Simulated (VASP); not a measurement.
# What goes wrong when BaAs2Pd2 is relaxed with a bad input, part 2 of 2

Aim: see how common mistakes in a VASP relaxation show up, on BaAs2Pd2. The starting structure is a computed structure from the Materials Project. The first relaxation on each setting starts from this cell expanded by 3 % in volume.

VASP 6.6.1.

Results so far: reference 20.76 Å³ an atom.

## 5. Relaxation with one electron too many

Level of this step: PBEsol; plane waves and PAW (Ba_sv, Pd, As) (VASP).

A slip made on purpose: one electron too many. Against step 2 the input has NELECT = 41 (also changed: NELM).

File INCAR:

```
SYSTEM = BaAs2Pd2
PREC = Accurate
ENCUT = 450
EDIFF = 1E-06
NELM = 60
ISMEAR = 1
SIGMA = 0.15
LREAL = .FALSE.
ALGO = Normal
GGA = PS
NBANDS = 26
LASPH = .TRUE.
LORBIT = 11
LWAVE = .FALSE.
LCHARG = .FALSE.
KPAR = 8
IBRION = 2
NSW = 50
ISIF = 3
EDIFFG = -0.006
NELECT = 41
```

File POSCAR:

```
BaAs2Pd2
1.0
   -2.2879462906      2.2879462906      5.4010155429
    2.2879462906     -2.2879462906      5.4010155429
    2.2879462906      2.2879462906     -5.4010155429
Ba Pd As
1 2 2
Direct
    0.0000000000      0.0000000000      0.0000000000
    0.7500000000      0.2500000000      0.5000000000
    0.2500000000      0.7500000000      0.5000000000
    0.3680680000      0.3680680000      0.0000000000
    0.6319320000      0.6319320000      0.0000000000
```

File KPOINTS:

```
Automatic mesh
0
Gamma
10 10 10
0 0 0
```

The projector-augmented-wave data sets are Ba_sv, Pd and As (PBE family, release 64).

The run is started by

```console
mpirun -np 8 vasp_std
```

What it wrote:

```text
[... set-up lines as in an earlier step ...]
 entering main loop
       N       E                     dE             d eps       ncg     rms          rms(c)
DAV:   1     0.222012434222E+03    0.22201E+03   -0.17336E+04  5304   0.126E+03
DAV:   2    -0.102729811495E+02   -0.23229E+03   -0.22619E+03  6200   0.261E+02
DAV:   3    -0.224082745892E+02   -0.12135E+02   -0.11998E+02  6984   0.574E+01
DAV:   4    -0.226406707735E+02   -0.23240E+00   -0.23183E+00  7250   0.764E+00
DAV:   5    -0.226458231789E+02   -0.51524E-02   -0.51504E-02  7418   0.901E-01BRMIX: very serious problems
 the old and the new charge density differ
 old charge density:    40.00000 new   41.00000
BRMIX: very serious problems
 the old and the new charge density differ
 old charge density:    40.00000 new   41.00000
BRMIX: very serious problems
 the old and the new charge density differ
 old charge density:    40.00000 new   41.00000
BRMIX: very serious problems
 the old and the new charge density differ
 old charge density:    40.00000 new   41.00000
BRMIX: very serious problems
 the old and the new charge density differ
[...]
DAV:   7    -0.223613212582E+02    0.86537E-01   -0.49988E-01  6086   0.570E+00    0.322E+00
DAV:   8    -0.223288158804E+02    0.32505E-01   -0.99682E-02  6496   0.212E+00    0.233E-01
DAV:   9    -0.223280305795E+02    0.78530E-03   -0.44696E-03  6540   0.371E-01    0.160E-01
DAV:  10    -0.223279651850E+02    0.65395E-04   -0.12858E-03  6320   0.193E-01    0.431E-02
DAV:  11    -0.223279645216E+02    0.66342E-06   -0.13608E-04  6348   0.694E-02    0.220E-02
DAV:  12    -0.223279660380E+02   -0.15163E-05   -0.16724E-05  6322   0.318E-02    0.397E-03
DAV:  13    -0.223279659961E+02    0.41838E-07   -0.80812E-07  3572   0.583E-03
   1 F= -.22327966E+02 E0= -.22327904E+02  d E =-.223280E+02
[... from here on, the cycles between the ionic steps are left out ...]
   2 F= -.22542649E+02 E0= -.22543063E+02  d E =-.214683E+00
   3 F= -.22582499E+02 E0= -.22582749E+02  d E =-.254533E+00
   4 F= -.22609415E+02 E0= -.22610000E+02  d E =-.269158E-01
   5 F= -.22683205E+02 E0= -.22682283E+02  d E =-.100707E+00
   6 F= -.22776408E+02 E0= -.22777038E+02  d E =-.193909E+00
   7 F= -.22776598E+02 E0= -.22777028E+02  d E =-.194100E+00
[...]
hard stop encountered!  aborting job ...
[...]
soft stop encountered!  aborting job ...
   8 F= -.23390002E+02 E0= -.23390359E+02  d E =0.107352E-02
 deleting file STOPCAR
```

Run time: 7 min. Hardware: 8 MPI ranks of Intel Xeon Platinum 8259CL at 2.50GHz (Skylake/Cascade Lake), shared host; peak memory 4.2 GiB.

The run was stopped at its time limit, after 8 ionic steps.

## 6. Relaxation with only the volume free (ISIF = 7)

A slip made on purpose: only the volume free (ISIF = 7). Against step 2 the input has ISIF = 7 (also changed: NELM).

Changes to INCAR since step 5:

```diff
@@ -18,4 +18,3 @@
 NSW = 50
-ISIF = 3
+ISIF = 7
 EDIFFG = -0.006
-NELECT = 41
```

POSCAR is that of step 5.

KPOINTS is that of step 5.

The run is started by

```console
mpirun -np 8 vasp_std
```

What it wrote:

```text
[... set-up lines as in an earlier step ...]
 entering main loop
       N       E                     dE             d eps       ncg     rms          rms(c)
[... 8 cycles as in an earlier step ...]
DAV:   9    -0.279307725487E+02    0.85527E-02   -0.33194E-02  5946   0.135E+00    0.200E-01
DAV:  10    -0.279308885470E+02   -0.11600E-03   -0.47550E-03  6370   0.323E-01    0.760E-02
DAV:  11    -0.279309168178E+02   -0.28271E-04   -0.14531E-04  6516   0.693E-02    0.308E-02
DAV:  12    -0.279309084444E+02    0.83734E-05   -0.60732E-05  6246   0.600E-02    0.501E-03
DAV:  13    -0.279309096655E+02   -0.12211E-05   -0.57478E-06  6134   0.164E-02    0.321E-03
DAV:  14    -0.279309093797E+02    0.28576E-06   -0.49386E-07  3310   0.369E-03
   1 F= -.27930909E+02 E0= -.27931821E+02  d E =-.279309E+02
[... from here on, the cycles between the ionic steps are left out ...]
   2 F= -.28037390E+02 E0= -.28037700E+02  d E =-.106480E+00
   3 F= -.28133193E+02 E0= -.28133887E+02  d E =-.202284E+00
   4 F= -.28133148E+02 E0= -.28133837E+02  d E =-.202239E+00
   5 F= -.28133163E+02 E0= -.28133861E+02  d E =-.153614E-04
   6 F= -.28133198E+02 E0= -.28133892E+02  d E =-.505652E-04
   7 F= -.28133199E+02 E0= -.28133892E+02  d E =-.506341E-04
   8 F= -.28133198E+02 E0= -.28133892E+02  d E =-.505920E-04
[...]
hard stop encountered!  aborting job ...
[...]
soft stop encountered!  aborting job ...
   9 F= -.28133197E+02 E0= -.28133890E+02  d E =0.207775E-02
 deleting file STOPCAR
```

Wall time 6.9 min (8 MPI ranks); peak memory 4.4 GiB.

The run was stopped at its time limit, after 9 ionic steps.

## 7. Comparison

```
                            run            ended  volume (Å³/atom)  pressure left (GPa)  core minutes
                      reference        converged            20.756                  0.0          74.4
   a loose electronic threshold  cut off by time                 -                    -          56.0
        a smearing far too wide  cut off by time                 -                    -          54.9
          one electron too many  cut off by time                 -                    -          55.7
only the volume free (ISIF = 7)  cut off by time                 -                    -          55.2
```

Core minutes are wall time times ranks, summed over the relaxations behind a row (those for a bulk modulus apart), on shared hosts.

## 8. Summary of results

| Quantity | Value |
| --- | --- |
| volume of the reference | 20.76 Å³/atom |
| run with a loose electronic threshold | cut off by time |
| run with a smearing far too wide | cut off by time |
| run with one electron too many | cut off by time |
| run with only the volume free (ISIF = 7) | cut off by time |

The runs with a loose electronic threshold, a smearing far too wide, one electron too many and only the volume free (ISIF = 7) were cut off by time, so they give no result to compare. The log of the run with a smearing far too wide holds a warning that the highest band is occupied. The log of the run with one electron too many holds a warning on the charge density. The reference was restarted once and the runs with a slip weren't, so their cells may not have settled fully. Further runs on this material are not shown.

[Lines on the potential files, build, host, timing and source positions are cut from VASP's logs without a mark.]

[Logs are printed without paths, hosts, clocks, repeated set-up lines and the standing remarks that a program may print on its own settings, such as how far it seeks lower states.]

[Hosts, paths, dates, database ids (printed as entryN), source tags and the programs' standing remarks are cut or masked in the printed files.]
